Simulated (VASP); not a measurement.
# SrMg (Pm-3m) in VASP: further runs, part 2 of 2

VASP 6.6.1. Earlier steps stand in the parts before.

### Step 4. Single point, PBEsol

This run uses another cell than the first one, of 28.21 Å³/atom.

File INCAR:

```
PREC = Accurate
ENCUT = 520
EDIFF = 1E-6
ISMEAR = -1
SIGMA = 0.1
LREAL = F
LASPH = T
NELM = 80
ALGO = Normal
ISIF = 2
LWAVE = F
LCHARG = F
GGA = PS
NBANDS = 13
```

File KPOINTS:

```
regular mesh
0
Gamma
  12 12 12
```

File POSCAR:

```
SrMg
1.0
    3.8354463488      0.0000000000      0.0000000000
    0.0000000000      3.8354463488      0.0000000000
    0.0000000000      0.0000000000      3.8354463488
Sr Mg
1 1
Direct
    0.5000000000      0.5000000000      0.5000000000
    0.0000000000      0.0000000000      0.0000000000
```

Potentials or basis: VASP PAW PBE potentials, release 64 (Sr_sv, Mg).

Started as:

```sh
> cat potpaw_PBE.64/Sr_sv/POTCAR potpaw_PBE.64/Mg/POTCAR > POTCAR
> mpirun -np 1 vasp_std > vasp.out
```

OUTCAR:

```text
PREC = Accurate
   ENCUT = 520
   EDIFF = 1E-6
   ISMEAR = -1
   LREAL = F
   LASPH = T
   NELM = 80
   ISIF = 2
   GGA = PS

 ion  position               nearest neighbor table
   1  0.500  0.500  0.500-   2 3.32   2 3.32   2 3.32   2 3.32   2 3.32   2 3.32   2 3.32   2 3.32

   2  0.000  0.000  0.000-   1 3.32   1 3.32   1 3.32   1 3.32   1 3.32   1 3.32   1 3.32   1 3.32

  LATTYP: Found a simple cubic cell.
 ALAT       =     3.8354463488

  Lattice vectors:

 A1 = (   3.8354463488,   0.0000000000,   0.0000000000)
 A2 = (   0.0000000000,   3.8354463488,   0.0000000000)
 A3 = (   0.0000000000,   0.0000000000,   3.8354463488)

Analysis of symmetry for initial positions (statically):
=====================================================================
 Subroutine PRICEL returns:
 Original cell was already a primitive cell.

 Routine SETGRP: Setting up the symmetry group for a
 simple cubic supercell.

 Subroutine GETGRP returns: Found 48 space group operations
 (whereof 48 operations were pure point group operations)
 out of a pool of 48 trial point group operations.

The static configuration has the point symmetry O_h .

Analysis of symmetry for dynamics (positions and initial velocities):
=====================================================================
 Subroutine PRICEL returns:
 Original cell was already a primitive cell.

 Routine SETGRP: Setting up the symmetry group for a
 simple cubic supercell.

 Subroutine GETGRP returns: Found 48 space group operations
 (whereof 48 operations were pure point group operations)
 out of a pool of 48 trial point group operations.

The dynamic configuration has the point symmetry O_h .

 Subroutine INISYM returns: Found 48 space group operations
 (whereof 48 operations are pure point group operations),
 and found     1 'primitive' translations

----------------------------------------------------------------------------------------
[... 116 lines left out ...]
  Thomas-Fermi vector in A             =   2.107885
   LORBIT       =      0    0 simple, 1 ext, 2 COOP (PROOUT), +10 PAW based schemes
   GGA     = PS    functional components
   LHFCALC =     F    Hartree Fock is set to
   AEXX    =    0.0000 exact exchange contribution
   IVDW    =     0    specifies the selected vdW correction
   LEPSILON=     F    determine dielectric tensor
   LRPA    =     F    only Hartree local field effects (RPA)
 non-spin polarized calculation
  energy-cutoff  :      520.00
  volume of cell :       56.42
 maximum number of plane-waves:      1568
 NGX is ok and might be reduce to    30
   NGX = 15   NGY = 15   NGZ = 15

 number of electron      12.0000000 magnetization

 Free energy of the ion-electron system (eV)
  ---------------------------------------------------
  ext. energy  EPLUGINS =         0.00000000
  ---------------------------------------------------
  free energy    TOTEN  =        -3.44932095 eV

  energy without entropy =       -3.40208749  energy(sigma->0) =       -3.42570422

 E-fermi :   2.9115     XC(G=0):  -8.8985

 val. band max:        2.9104162956   @ k =   0.4167   0.4167   0.1667
 cond. band min:       2.9190113763   @ k =   0.5000   0.4167   0.1667
 fundamental gap:      0.0085950807
 Fermi energy:         2.9114755216

 k-point     1 :       0.0000    0.0000    0.0000
  band No.  band energies     occupation
      1     -32.4364      2.00000
      2     -14.4035      2.00000
      3     -14.4035      2.00000
      4     -14.4035      2.00000
      5      -2.4418      2.00000
      6       3.4891      0.00618
      7       3.4891      0.00618
      8       7.6267      0.00000
      9       7.6267      0.00000
     10       7.6267      0.00000
     11       8.2449      0.00000
     12       8.2449      0.00000
     13       8.2449      0.00000
[... 354 lines left out ...]
  band No.  band energies     occupation
      1     -32.3999      2.00000
      2     -14.6979      2.00000
      3     -14.6269      2.00000
      4     -14.3479      2.00000
      5       0.2663      2.00000
      6       2.0464      1.99965
      7       3.4012      0.01483
      8       4.6722      0.00000
      9       6.0471      0.00000
     10       6.6301      0.00000
     11       9.1758      0.00000
     12       9.5231      0.00000
     13      10.9074      0.00000

 [... further k-points ...]
[... 5 lines left out ...]
  --------------------------------------------------------------------------------------
  -------------------------------------------------------------------------------------
  Total        2.4901292      2.4901292      2.4901292      0.0000000     -0.0000000      0.0000000
  in kB       70.7106336     70.7106336     70.7106336      0.0000000     -0.0000000      0.0000000
  external PRESSURE =      70.7106336 kB  Pullay stress =       0.0000000 kB

 VOLUME and BASIS-vectors are now :
 -----------------------------------------------------------------------------
  energy-cutoff  :      520.00
  volume of cell :       56.42
      direct lattice vectors                 reciprocal lattice vectors
     3.835446349  0.000000000  0.000000000     0.260725848  0.000000000  0.000000000
     0.000000000  3.835446349  0.000000000     0.000000000  0.260725848  0.000000000
     0.000000000  0.000000000  3.835446349     0.000000000  0.000000000  0.260725848

 POSITION                                       TOTAL-FORCE (eV/Angst)
 -----------------------------------------------------------------------------------
      1.91772      1.91772      1.91772         0.000000      0.000000      0.000000
      0.00000      0.00000      0.00000         0.000000      0.000000      0.000000
 -----------------------------------------------------------------------------------
    total drift:                                0.000000      0.000000      0.000000

  FREE ENERGIE OF THE ION-ELECTRON SYSTEM (eV)
  ---------------------------------------------------
  free  energy   TOTEN  =        -3.4493209451 eV

  energy  without entropy=       -3.4020874915  energy(sigma->0) =       -3.42570422
```

OSZICAR:

```text
N       E                     dE             d eps       ncg     rms          rms(c)
DAV:   1     0.456977855736E+02    0.45698E+02   -0.56780E+03  2200   0.778E+02
DAV:   2    -0.734724050136E+00   -0.46433E+02   -0.45056E+02  2900   0.163E+02
DAV:   3    -0.338261971287E+01   -0.26479E+01   -0.26285E+01  3468   0.304E+01
DAV:   4    -0.348508214025E+01   -0.10246E+00   -0.10243E+00  2795   0.420E+00
DAV:   5    -0.348784799357E+01   -0.27659E-02   -0.27658E-02  3174   0.530E-01    0.197E+01
DAV:   6    -0.346290515999E+01    0.24943E-01   -0.14245E-02  2545   0.971E-01    0.112E+01
DAV:   7    -0.344952175505E+01    0.13383E-01   -0.23365E-02  2529   0.122E+00    0.335E-01
DAV:   8    -0.344929796319E+01    0.22379E-03   -0.19008E-03  3504   0.248E-01    0.661E-02
DAV:   9    -0.344931264631E+01   -0.14683E-04   -0.19825E-05  2709   0.333E-02    0.336E-02
DAV:  10    -0.344932091013E+01   -0.82638E-05   -0.64264E-06  3009   0.241E-02    0.153E-02
DAV:  11    -0.344932094505E+01   -0.34926E-07   -0.26131E-07  1620   0.366E-03
   1 F= -.34493209E+01 E0= -.34257042E+01  d E =-.472335E-01
```

Wall time 34 s (1 thread of AMD EPYC 9R45 (Zen 5), shared host); peak memory 0.19 GiB.

Results:

```yaml
Free_energy: -3.4493 eV
Pressure: 7.1 GPa
Band_gap_on_the_k_mesh: zero (bands 6 and 7 overlap by 1.51 eV)
```

Caveat: the cell stands under pressure; the PAW data sets were made with another functional, which shifts forces and pressure a little.

### Step 5. Single point, PBEsol

This run uses another cell than the first one, of 30.47 Å³/atom.

File INCAR:

```
SYSTEM = SrMg
  PREC = Accurate
  ENCUT = 520
  EDIFF = 1E-6
  ISMEAR = -1
  SIGMA = 0.1
  LREAL = .False.
  LASPH = .True.
  NELM = 60
  ALGO = Normal
  ISIF = 2
  LWAVE = .False.
  LCHARG = .False.
  GGA = PS
  NBANDS = 13
```

File KPOINTS:

```
Automatic mesh
0
Gamma
  12 12 12
  0 0 0
```

File POSCAR:

```
SrMg
1.0
    3.9354082047      0.0000000000      0.0000000000
    0.0000000000      3.9354082047      0.0000000000
    0.0000000000      0.0000000000      3.9354082047
Sr Mg
1 1
Direct
    0.5000000000      0.5000000000      0.5000000000
    0.0000000000      0.0000000000      0.0000000000
```

Started as:

```sh
> cat potpaw_PBE.64/Sr_sv/POTCAR potpaw_PBE.64/Mg/POTCAR > POTCAR
> mpirun -np 1 vasp_std > vasp.out
```

Run time: 34 s. Hardware: 1 thread of AMD EPYC 9R45 (Zen 5), shared host; peak memory 0.19 GiB.

Results (log left out):

- Free energy: -3.6041 eV
- Pressure: 4.0 GPa
- Band gap on the k mesh: zero (bands 6 and 7 overlap by 1.45 eV)

Levels at points of the mesh, in eV from the Fermi level:
```
           k point  band 4  band 5  band 6  band 7  band 8  band 9
(0.00, 0.00, 0.00)  -17.46   -5.18    0.68    0.68    4.38    4.38
(0.50, 0.00, 0.00)  -17.44   -2.61   -2.43    1.69    2.39    2.39
(0.50, 0.50, 0.00)  -17.41   -2.34    0.17    0.17    0.39    3.29
(0.50, 0.50, 0.50)  -17.66   -0.77   -0.77   -0.77    1.16    3.76
```

Caveat: the cell stands under pressure; the PAW data sets were made with another functional, which shifts forces and pressure a little.

### Step 6. Single point, PBEsol

This run uses another cell than the first one, of 32.49 Å³/atom.

File INCAR:

```
SYSTEM = SrMg
PREC     = Accurate       ! precision mode
ENCUT    = 520            ! plane-wave cutoff, eV
EDIFF    = 1E-6           ! SCF threshold, eV
ISMEAR   = -1             ! smearing method
SIGMA    = 0.1            ! smearing width, eV
LREAL    = .False.        ! projectors in reciprocal space
LASPH    = .True.         ! aspherical terms in the spheres
NELM     = 60             ! most SCF steps
ALGO     = Normal         ! electronic algorithm
ISIF     = 2              ! what is computed and relaxed
LWAVE    = .False.        ! write WAVECAR
LCHARG   = .False.        ! write CHGCAR
GGA      = PS             ! functional
NBANDS   = 13             ! bands
```

File KPOINTS:

```
regular mesh
0
Gamma
  12 12 12
  0 0 0
```

File POSCAR:

```
SrMg
1.0
    4.0203763883      0.0000000000      0.0000000000
    0.0000000000      4.0203763883      0.0000000000
    0.0000000000      0.0000000000      4.0203763883
Sr Mg
1 1
Direct
    0.5000000000      0.5000000000      0.5000000000
    0.0000000000      0.0000000000      0.0000000000
```

Potentials or basis: VASP PAW PBE potentials, release 64 (Sr_sv, Mg).

Started as:

```sh
> cat potpaw_PBE.64/Sr_sv/POTCAR potpaw_PBE.64/Mg/POTCAR > POTCAR
> mpirun -np 1 vasp_std > vasp.out
```

OUTCAR:

```text
SYSTEM = SrMg
   PREC = Accurate
   ENCUT = 520
   EDIFF = 1E-6
   ISMEAR = -1
   LREAL = .False.
   LASPH = .True.
   NELM = 60
   ISIF = 2
   GGA = PS

 ion  position               nearest neighbor table
   1  0.500  0.500  0.500-   2 3.48   2 3.48   2 3.48   2 3.48   2 3.48   2 3.48   2 3.48   2 3.48

   2  0.000  0.000  0.000-   1 3.48   1 3.48   1 3.48   1 3.48   1 3.48   1 3.48   1 3.48   1 3.48

  LATTYP: Found a simple cubic cell.
 ALAT       =     4.0203763883

  Lattice vectors:

 A1 = (   4.0203763883,   0.0000000000,   0.0000000000)
 A2 = (   0.0000000000,   4.0203763883,   0.0000000000)
 A3 = (   0.0000000000,   0.0000000000,   4.0203763883)

Analysis of symmetry for initial positions (statically):
=====================================================================
 Subroutine PRICEL returns:
 Original cell was already a primitive cell.

 Routine SETGRP: Setting up the symmetry group for a
 simple cubic supercell.

 Subroutine GETGRP returns: Found 48 space group operations
 (whereof 48 operations were pure point group operations)
 out of a pool of 48 trial point group operations.

The static configuration has the point symmetry O_h .

Analysis of symmetry for dynamics (positions and initial velocities):
=====================================================================
 Subroutine PRICEL returns:
 Original cell was already a primitive cell.

 Routine SETGRP: Setting up the symmetry group for a
 simple cubic supercell.

 Subroutine GETGRP returns: Found 48 space group operations
 (whereof 48 operations were pure point group operations)
 out of a pool of 48 trial point group operations.

The dynamic configuration has the point symmetry O_h .

 Subroutine INISYM returns: Found 48 space group operations
 (whereof 48 operations are pure point group operations),
 and found     1 'primitive' translations

[... 116 lines left out ...]
  Fermi-wavevector in a.u.,A,eV,Ry     =   0.932256  1.761708 11.824841  0.869101
  Thomas-Fermi vector in A             =   2.058835
   LORBIT       =      0    0 simple, 1 ext, 2 COOP (PROOUT), +10 PAW based schemes
   GGA     = PS    functional components
   LHFCALC =     F    Hartree Fock is set to
   AEXX    =    0.0000 exact exchange contribution
   IVDW    =     0    specifies the selected vdW correction
   LEPSILON=     F    determine dielectric tensor
   LRPA    =     F    only Hartree local field effects (RPA)
 non-spin polarized calculation
  energy-cutoff  :      520.00
  volume of cell :       64.98
 maximum number of plane-waves:      1777
 NGX is ok and might be reduce to    30
   NGX = 15   NGY = 15   NGZ = 15

 number of electron      12.0000000 magnetization

 Free energy of the ion-electron system (eV)
  ---------------------------------------------------
  ext. energy  EPLUGINS =         0.00000000
  ---------------------------------------------------
  free energy    TOTEN  =        -3.67937263 eV

  energy without entropy =       -3.62413241  energy(sigma->0) =       -3.65175252

 E-fermi :   2.2692     XC(G=0):  -8.4056

 val. band max:        2.2475516774   @ k =   0.5000   0.4167   0.1667
 cond. band min:       2.2742802381   @ k =   0.2500   0.1667   0.0000
 fundamental gap:      0.0267285607
 Fermi energy:         2.2691671000

 k-point     1 :       0.0000    0.0000    0.0000
  band No.  band energies     occupation
      1     -33.3495      2.00000
      2     -15.3252      2.00000
      3     -15.3252      2.00000
      4     -15.3252      2.00000
      5      -2.7704      2.00000
      6       3.0216      0.00108
      7       3.0216      0.00108
      8       6.3881      0.00000
      9       6.3881      0.00000
     10       6.3881      0.00000
     11       7.1584      0.00000
     12       7.1584      0.00000
     13       7.1584      0.00000
[... 354 lines left out ...]
  band No.  band energies     occupation
      1     -33.3302      2.00000
      2     -15.5086      2.00000
      3     -15.4646      2.00000
      4     -15.2915      2.00000
      5      -0.2859      2.00000
      6       1.4103      1.99963
      7       2.6184      0.05905
      8       3.8946      0.00000
      9       5.2290      0.00000
     10       5.7764      0.00000
     11       7.8853      0.00000
     12       8.2105      0.00000
     13       9.4482      0.00000

 [... further k-points ...]
[... 5 lines left out ...]
  --------------------------------------------------------------------------------------
  -------------------------------------------------------------------------------------
  Total        0.8227898      0.8227898      0.8227898      0.0000000      0.0000000      0.0000000
  in kB       20.2861358     20.2861358     20.2861358      0.0000000      0.0000000      0.0000000
  external PRESSURE =      20.2861358 kB  Pullay stress =       0.0000000 kB

 VOLUME and BASIS-vectors are now :
 -----------------------------------------------------------------------------
  energy-cutoff  :      520.00
  volume of cell :       64.98
      direct lattice vectors                 reciprocal lattice vectors
     4.020376388  0.000000000  0.000000000     0.248732930  0.000000000  0.000000000
     0.000000000  4.020376388  0.000000000     0.000000000  0.248732930  0.000000000
     0.000000000  0.000000000  4.020376388     0.000000000  0.000000000  0.248732930

 POSITION                                       TOTAL-FORCE (eV/Angst)
 -----------------------------------------------------------------------------------
      2.01019      2.01019      2.01019         0.000000      0.000000      0.000000
      0.00000      0.00000      0.00000         0.000000      0.000000      0.000000
 -----------------------------------------------------------------------------------
    total drift:                                0.000000      0.000000      0.000000

  FREE ENERGIE OF THE ION-ELECTRON SYSTEM (eV)
  ---------------------------------------------------
  free  energy   TOTEN  =        -3.6793726262 eV

  energy  without entropy=       -3.6241324051  energy(sigma->0) =       -3.65175252
```

stdout:

```text
POSCAR found type information on POSCAR SrMg
 POSCAR found :  2 types and       2 ions
 scaLAPACK will be used
 -----------------------------------------------------------------------------
|                                                                             |
|                                                                             |
|     You enforced a specific xc type in the INCAR file but a different       |
|     I HOPE YOU KNOW WHAT YOU ARE DOING!                                     |
|                                                                             |
 -----------------------------------------------------------------------------

 LDA part: xc-table for (Slater+PW92), standard interpolation
 POSCAR, INCAR and KPOINTS ok, starting setup
 FFT: planning ... GRIDC
 FFT: planning ... GRID_SOFT
 FFT: planning ... GRID
 WAVECAR not read
 entering main loop
```

Wall time 36 s (1 thread of AMD EPYC 9R45 (Zen 5), shared host); peak memory 0.19 GiB.

Results:

- Free energy: -3.6794 eV
- Pressure: 2.0 GPa
- Band gap on the k mesh: zero (bands 6 and 7 overlap by 1.42 eV)

Levels at points of the mesh, in eV from the Fermi level:
```csv
k point,band 3,band 4,band 5,band 6,band 7,band 8,band 9,band 10
"(0.00, 0.00, 0.00)",-17.59,-17.59,-5.04,0.75,0.75,4.12,4.12,4.12
"(0.50, 0.00, 0.00)",-17.57,-17.57,-2.64,-2.37,1.70,2.33,2.33,5.20
"(0.50, 0.50, 0.00)",-17.78,-17.55,-2.25,0.09,0.09,0.37,3.21,3.21
"(0.50, 0.50, 0.50)",-17.75,-17.75,-0.67,-0.67,-0.67,0.95,3.50,3.50
```

Caveat: the PAW data sets were made with another functional, which shifts forces and pressure a little.

### Step 7. Overview

```tsv
cell	gap on the mesh (eV)	pressure (GPa)
a = 3.654 Å, 2 atoms	none	15.1
a = 3.757 Å, 2 atoms	none	10.1
a = 3.835 Å, 2 atoms	none	7.1
a = 3.935 Å, 2 atoms	none	4.0
a = 4.020 Å, 2 atoms	none	2.0
```

Alike in all rows: task single point; level PBEsol; potentials or basis VASP PAW PBE potentials, release 64 (Sr_sv, Mg); no spin polarisation; k mesh 12 × 12 × 12; cutoff (eV) 520; smearing fermi-dirac 0.1 eV.

Caveats: the PAW data sets were made with another functional, which shifts forces and pressure a little; the cell stands under pressure (at least some runs).

Total energies depend on the potentials used, so only differences within one code and one set of settings carry meaning.

The gap in the log of VASP goes by the Fermi energy; the results here count the filled bands.